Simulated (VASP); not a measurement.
# Band-edge properties of AgCl, part 6 of 6

Wanted: where the band edges of AgCl lie, how heavy the carriers are and how strain moves the gap. The start is a computed cell from the Materials Project.

VASP 6.6.1, plane waves and PAW; the level of theory is named at each step.

So far, least gap on mesh and path (eV): step 3 (bands on a dense mesh) 0.304; step 8 (bands on the mesh of the strain series) 0.304; step 10 (bands of the strained cell, strain hydrostatic -0.5 %) 0.309; step 12 (bands of the strained cell, strain hydrostatic 0.5 %) 0.300; step 16 (bands of the strained cell, strain along x 0.5 %) 0.298.

## 18. Orbitals for bands with HSE06

This step: PBE; plane waves and PAW (Ag, Cl) (VASP 6.6.1).

The hybrid starts from PBE orbitals, which saves many expensive cycles.

INCAR

```
SYSTEM = AgCl
PREC = Accurate
ENCUT = 400
EDIFF = 1E-05
NELM = 100
ISMEAR = 0
SIGMA = 0.02
LREAL = .FALSE.
ALGO = Normal
GGA = PE
NBANDS = 15
LASPH = .TRUE.
LORBIT = 11
LWAVE = .TRUE.
LCHARG = .FALSE.
KPAR = 4
```

POSCAR

```
AgCl
1.0
    3.4339730000      0.0000000000      0.0000000000
    0.0000000000      3.4339730000      0.0000000000
    0.0000000000      0.0000000000      3.4339730000
Ag Cl
1 1
Direct
    0.0000000000      0.0000000000      0.0000000000
    0.5000000000      0.5000000000      0.5000000000
```

KPOINTS

```
Automatic mesh
0
Gamma
4 4 4
0 0 0
```

PAW data sets: Ag and Cl (LDA family, release 64).

Started as:

```sh
$ mpirun -np 4 vasp_std
```

The log of the run:

```text
[banner, memory and clock lines left out]
running    4 mpi-ranks, on    1 nodes
 distrk:  each k-point on    1 cores,    4 groups
 distr:  one band on    1 cores,    1 groups

 POSCAR found type information on POSCAR AgCl
 POSCAR found :  2 types and       2 ions
|                                                                             |
|               ----> ADVICE to this user running VASP <----                  |
|                                                                             |
|     You enforced a specific xc type in the INCAR file but a different       |
|     [... a line on the potential file left out ...]
|     I HOPE YOU KNOW WHAT YOU ARE DOING!                                     |
|                                                                             |

 LDA part: xc-table for (Slater+PW92), standard interpolation
 POSCAR, INCAR and KPOINTS ok, starting setup
 FFT: planning ... GRIDC
 FFT: planning ... GRID_SOFT
 FFT: planning ... GRID
 WAVECAR not read
 entering main loop
       N       E                     dE             d eps       ncg     rms          rms(c)
DAV:   1     0.847238163126E+02    0.84724E+02   -0.77676E+03   316   0.879E+02
DAV:   2    -0.267099906266E+01   -0.87395E+02   -0.81906E+02   384   0.209E+02
DAV:   3    -0.537707051666E+01   -0.27061E+01   -0.27026E+01   314   0.396E+01
DAV:   4    -0.539400390698E+01   -0.16933E-01   -0.16932E-01   398   0.344E+00
DAV:   5    -0.539419912181E+01   -0.19521E-03   -0.19521E-03   321   0.359E-01    0.550E+00
DAV:   6    -0.511416599383E+01    0.28003E+00   -0.29610E-01   351   0.733E+00    0.394E+00
DAV:   7    -0.509446558880E+01    0.19700E-01   -0.14325E-01   321   0.281E+00    0.212E+00
DAV:   8    -0.509039650110E+01    0.40691E-02   -0.77394E-03   356   0.846E-01    0.354E-01
DAV:   9    -0.509013696075E+01    0.25954E-03   -0.60113E-04   384   0.341E-01    0.390E-02
DAV:  10    -0.509016119282E+01   -0.24232E-04   -0.10546E-04   349   0.107E-01    0.439E-02
DAV:  11    -0.509016802336E+01   -0.68305E-05   -0.63289E-06   206   0.253E-02
   1 F= -.50901680E+01 E0= -.50901680E+01  d E =-.113868E-32
 writing wavefunctions
```

It took 3.6 s on 4 MPI ranks of Intel Xeon Platinum 8488C (Sapphire Rapids), shared host; peak memory 0.51 GiB.

Parts of OUTCAR (step 18):

```text
   k-points           NKPTS =     10   k-points in BZ     NKDIM =     10   number of bands    NBANDS=     15

   NELECT =      18.0000    total number of electrons

 E-fermi :   4.1175

 k-point     1 :       0.0000    0.0000    0.0000
  band No.  band energies     occupation
    ...
      5       2.1479      2.00000
      6       2.1479      2.00000
      7       2.4667      2.00000
      8       2.4667      2.00000
      9       2.4667      2.00000
     10       4.5246      0.00000
     11      13.3743      0.00000
     12      13.3743      0.00000
     13      17.6032      0.00000
     14      17.6032      0.00000
    ...

  Total       -0.0888251     -0.0888251     -0.0888251     -0.0000000     -0.0000000     -0.0000000
  in kB       -3.5144366     -3.5144366     -3.5144366     -0.0000000     -0.0000000     -0.0000000
  external PRESSURE =      -3.5144366 kB  Pullay stress =       0.0000000 kB

  FREE ENERGIE OF THE ION-ELECTRON SYSTEM (eV)
  ---------------------------------------------------
  free  energy   TOTEN  =        -5.0901680234 eV

  energy  without entropy=       -5.0901680234  energy(sigma->0) =       -5.09016802

[... 7 parts as in an earlier step ...]

[... 10 further parts left out ...]
```

The PAW data sets were made with LDA, a small mismatch for this functional.

A gap read on the k-mesh alone can miss the band edges.

Numbers from this step:

```yaml
scf_cycles: 11
bands: 15
irreducible_k_points: 10
symmetry_operations: 48
free_energy_toten: -5.090 eV
fermi_energy: 4.117 eV
pressure: -0.3514 GPa
gap_on_the_k_mesh: 0.5733 eV
least_direct_gap_on_the_k_mesh: 2.058 eV
```

At this level the gap is 0.57 eV on the k-mesh of the self-consistent run, which can miss the band edges.

## 19. Bands with HSE06

This step: HSE06; plane waves and PAW (Ag, Cl) (VASP 6.6.1).

A quarter of screened exact exchange corrects much of the semilocal gap error; its cost forces a coarser mesh.

INCAR

```
SYSTEM = AgCl
PREC = Accurate
ENCUT = 400
EDIFF = 1E-06
NELM = 100
ISMEAR = 0
SIGMA = 0.02
LREAL = .FALSE.
ALGO = Normal
LHFCALC = .TRUE.
AEXX = 0.25
GGA = PE
HFSCREEN = 0.2
LASPH = .TRUE.
NBANDS = 15
PRECFOCK = Fast
LORBIT = 11
LWAVE = .FALSE.
LCHARG = .FALSE.
KPAR = 4
ISIF = 2
```

POSCAR is that of step 18.

KPOINTS is that of step 18.

KPOINTS_OPT

```
Line mode
8
Line-mode
Reciprocal
  0.00000000   0.00000000   0.00000000 GAMMA
  0.00000000   0.50000000   0.00000000 X

  0.00000000   0.50000000   0.00000000 X
  0.50000000   0.50000000   0.00000000 M

  0.50000000   0.50000000   0.00000000 M
  0.00000000   0.00000000   0.00000000 GAMMA

  0.00000000   0.00000000   0.00000000 GAMMA
  0.50000000   0.50000000   0.50000000 R

  0.50000000   0.50000000   0.50000000 R
  0.00000000   0.50000000   0.00000000 X

  0.50000000   0.50000000   0.00000000 M
  0.50000000   0.50000000   0.50000000 R
```

The run starts from files that an earlier step left in the folder.

Started as:

```sh
$ mpirun -np 4 vasp_std
```

The log of the run:

```text
[banner, memory and clock lines left out]
running    4 mpi-ranks, on    1 nodes
 distrk:  each k-point on    1 cores,    4 groups
 distr:  one band on    1 cores,    1 groups

 POSCAR found type information on POSCAR AgCl
 POSCAR found :  2 types and       2 ions
 [... a notice as in an earlier step ...]

 LDA part: xc-table for (Slater+PW92), standard interpolation
 found WAVECAR, reading the header
 POSCAR, INCAR and KPOINTS ok, starting setup
 FFT: planning ... GRIDC
 FFT: planning ... GRID_SOFT
 FFT: planning ... GRID
 reading WAVECAR
 the WAVECAR file was read successfully
 initial charge from wavefunction
 entering main loop
       N       E                     dE             d eps       ncg     rms          rms(c)
DAV:   1    -0.637445867936E+01   -0.63745E+01   -0.25167E-01   314   0.710E+00    0.109E+00
DAV:   2    -0.637238545335E+01    0.20732E-02   -0.57113E-02   314   0.295E+00    0.728E-01
DAV:   3    -0.637142518547E+01    0.96027E-03   -0.70948E-03   335   0.977E-01    0.505E-01
DAV:   4    -0.637143599955E+01   -0.10814E-04   -0.43985E-04   321   0.198E-01    0.310E-01
DAV:   5    -0.637142894036E+01    0.70592E-05   -0.42754E-05   335   0.714E-02    0.185E-01
DAV:   6    -0.637142945491E+01   -0.51455E-06   -0.12756E-05   349   0.322E-02    0.114E-01
DAV:   7    -0.637142946885E+01   -0.13944E-07   -0.22593E-06   328   0.136E-02
   1 F= -.63714295E+01 E0= -.63714295E+01  d E =-.112438E-28
 Start KPOINTS_OPT (optional k-point list driver)
k-point batch [1-10\48]
       N       E                     dE             ncg
DAV:   1     0.990692564619E+03   -0.14798E+04      324
DAV:   2    -0.992458992150E+02   -0.10899E+04      356
DAV:   3    -0.146952167457E+03   -0.47706E+02      328
DAV:   4    -0.147526828306E+03   -0.57466E+00      377
DAV:   5    -0.147531262931E+03   -0.44346E-02      377
DAV:   6    -0.147531315073E+03   -0.52141E-04      356
DAV:   7    -0.147531315892E+03   -0.81957E-06      330
[...]
k-point batch [41-48\48]
       N       E                     dE             ncg
DAV:   1     0.152427367087E+04   -0.44704E+04      248
DAV:   2     0.689857834381E+03   -0.83442E+03      296
DAV:   3     0.654660847329E+03   -0.35197E+02      268
DAV:   4     0.654274845129E+03   -0.38600E+00      324
DAV:   5     0.654271544226E+03   -0.33009E-02      303
DAV:   6     0.654271508767E+03   -0.35460E-04      303
DAV:   7     0.654271508255E+03   -0.51162E-06      225
```

Wall time 2.5 min (4 MPI ranks); peak memory 0.95 GiB.

From OUTCAR (step 19):

```text
   k-points           NKPTS =     10   k-points in BZ     NKDIM =     64   number of bands    NBANDS=     15

   NELECT =      18.0000    total number of electrons

  exchange ACFDT corr.  =         0.00000000  see jH, gK, PRB 81, 115126

 E-fermi :   3.1312

 k-point     1 :       0.0000    0.0000    0.0000
  band No.  band energies     occupation
    ...
      5       0.6429      2.00000
      6       0.6429      2.00000
      7       1.5313      2.00000
      8       1.5313      2.00000
      9       1.5313      2.00000
     10       4.9982      0.00000
     11      13.8536      0.00000
     12      13.8536      0.00000
     13      18.6068      0.00000
     14      18.6068      0.00000
    ...

  Total       -0.1985865     -0.1985865     -0.1985865     -0.0000000      0.0000000      0.0000000
  in kB       -7.8572324     -7.8572324     -7.8572324     -0.0000000      0.0000000      0.0000000
  external PRESSURE =      -7.8572324 kB  Pullay stress =       0.0000000 kB

 POSITION                                       TOTAL-FORCE (eV/Angst)
 -----------------------------------------------------------------------------------
      0.00000      0.00000      0.00000         0.000000      0.000000      0.000000
      1.71699      1.71699      1.71699         0.000000      0.000000      0.000000
 -----------------------------------------------------------------------------------
    total drift:                               -0.000003     -0.000003     -0.000003

  FREE ENERGIE OF THE ION-ELECTRON SYSTEM (eV)
  ---------------------------------------------------
  free  energy   TOTEN  =        -6.3714294689 eV

  energy  without entropy=       -6.3714294689  energy(sigma->0) =       -6.37142947

[... 7 parts as in an earlier step ...]

[... 9 further parts left out ...]
```

The k-mesh is coarse for exact exchange; levels may shift by about 0.1 eV on a finer one.

This step gave:

```
SCF cycles                        : 7
free energy (TOTEN)               : -6.371 eV
Fermi energy                      : 3.131 eV
pressure                          : -0.7857 GPa
least gap on mesh and path        : 2.021 eV
least direct gap on mesh and path : 3.467 eV
valence top at k                  : 0, 0.5, 0
```

The electronic bands at the labelled points (eV, zero at the valence-band top; v1 is the highest filled band, c1 the lowest empty one):

```csv
point,v4,v3,v2,v1,c1,c2,c3,c4
Γ,-2.33,-1.45,-1.45,-1.45,2.02,10.88,10.88,15.63
0.57 of the way,-2.30,-2.12,-0.46,-0.46,4.31,9.85,10.88,12.80
X,-2.28,-1.83,0.00,0.00,6.35,7.30,10.89,11.67
0.43 of the way,-2.42,-1.88,-1.26,-0.25,5.98,7.90,11.36,12.07
M,-2.62,-2.62,-1.97,-0.78,4.27,10.67,10.67,12.14
0.43 of the way,-2.51,-1.94,-1.85,-0.41,5.46,8.96,11.14,12.69
Γ,-2.33,-1.45,-1.45,-1.45,2.02,10.88,10.88,15.63
0.43 of the way,-2.70,-2.15,-1.03,-1.03,5.29,10.57,10.57,11.71
R,-1.95,-0.33,-0.33,-0.33,6.18,6.18,6.18,8.78
0.57 of the way,-2.47,-2.21,-1.74,-0.22,5.81,8.44,9.09,13.29
X,-2.28,-1.83,0.00,0.00,6.35,7.30,10.89,11.67
jump to M,-2.62,-2.62,-1.97,-0.78,4.27,10.67,10.67,12.14
0.43 of the way,-1.96,-1.64,-1.64,-0.51,4.67,8.58,8.58,13.20
R,-1.95,-0.33,-0.33,-0.33,6.18,6.18,6.18,8.78
```

Of the projections kept (Ag, Cl), the largest for each band there; the rest of the weight can lie on other orbitals:

```csv
point,v4,v3,v2,v1,c1,c2,c3,c4
Γ,Ag 1.00,Cl 0.97,Cl 0.97,Cl 0.97,Ag 0.75,Ag 1.00,Ag 1.00,Ag 0.76
X,Ag 1.00,Ag 0.91,Cl 0.67,Cl 0.67,Ag 0.70,Ag 0.61,-,Ag 1.00
M,Ag 1.00,Ag 1.00,Ag 1.00,Cl 1.00,Ag 1.00,Ag 0.57,Ag 0.57,Ag 0.68
Γ,Ag 1.00,Cl 0.97,Cl 0.97,Cl 0.97,Ag 0.75,Ag 1.00,Ag 1.00,Ag 0.76
R,Ag 1.00,Ag 0.60,Ag 0.60,Ag 0.60,Ag 1.00,Ag 1.00,Ag 1.00,Ag 1.00
X,Ag 1.00,Ag 0.91,Cl 0.67,Cl 0.67,Ag 0.70,Ag 0.61,-,Ag 1.00
```

At this level the gap is 2.02 eV.

## 20. Outcome

| Item | Value |
| --- | --- |
| gap, LDA | 0.304 eV |
| gap with spin-orbit coupling | 0.215 eV |
| gap, HSE06 without spin-orbit coupling | 2.02 eV |
| electron masses, over edge bands and x, y, z, with spin-orbit coupling | 0.18 to 0.18 electron masses |
| hole masses, over edge bands and x, y, z, with spin-orbit coupling | 0.57 to 1.2 electron masses |
| mean electronic dielectric constant | 6.22 |

In words: In this Pm-3m structure, which need not be the stable phase, the LDA gap is 0.30 eV and indirect; the smallest direct gap is 1.82 eV. Spin-orbit coupling changes the gap by -0.09 eV. HSE06, on a coarser mesh, gives 2.02 eV, 1.72 eV more. The two step lengths give masses within 3 % of each other, so the edges are near parabolic along x, y and z; other directions were not tested. The strain series leaves spin-orbit coupling out, which changes how the degenerate top splits under uniaxial strain, so those slopes would differ with it. Stretching all axes by 0.5 % moves the gap by -4 meV. Where a small direct gap sets a mass, a semilocal functional that makes the gap too small makes the mass too light; phonons, excitons and temperature are left out.

[Lines on the potential files, build, host, timing and source positions are cut from VASP's logs without a mark.]

[Logs are printed without paths, hosts, clocks, repeated set-up lines and the standing remarks that a program may print on its own settings, such as how far it seeks lower states.]

[Hosts, paths, dates, database ids (printed as entryN), source tags and the programs' standing remarks are cut or masked in the printed files.]

[In band tables of VASP the shares of atoms and orbitals are scaled to a sum of 1 inside the atoms' spheres.]
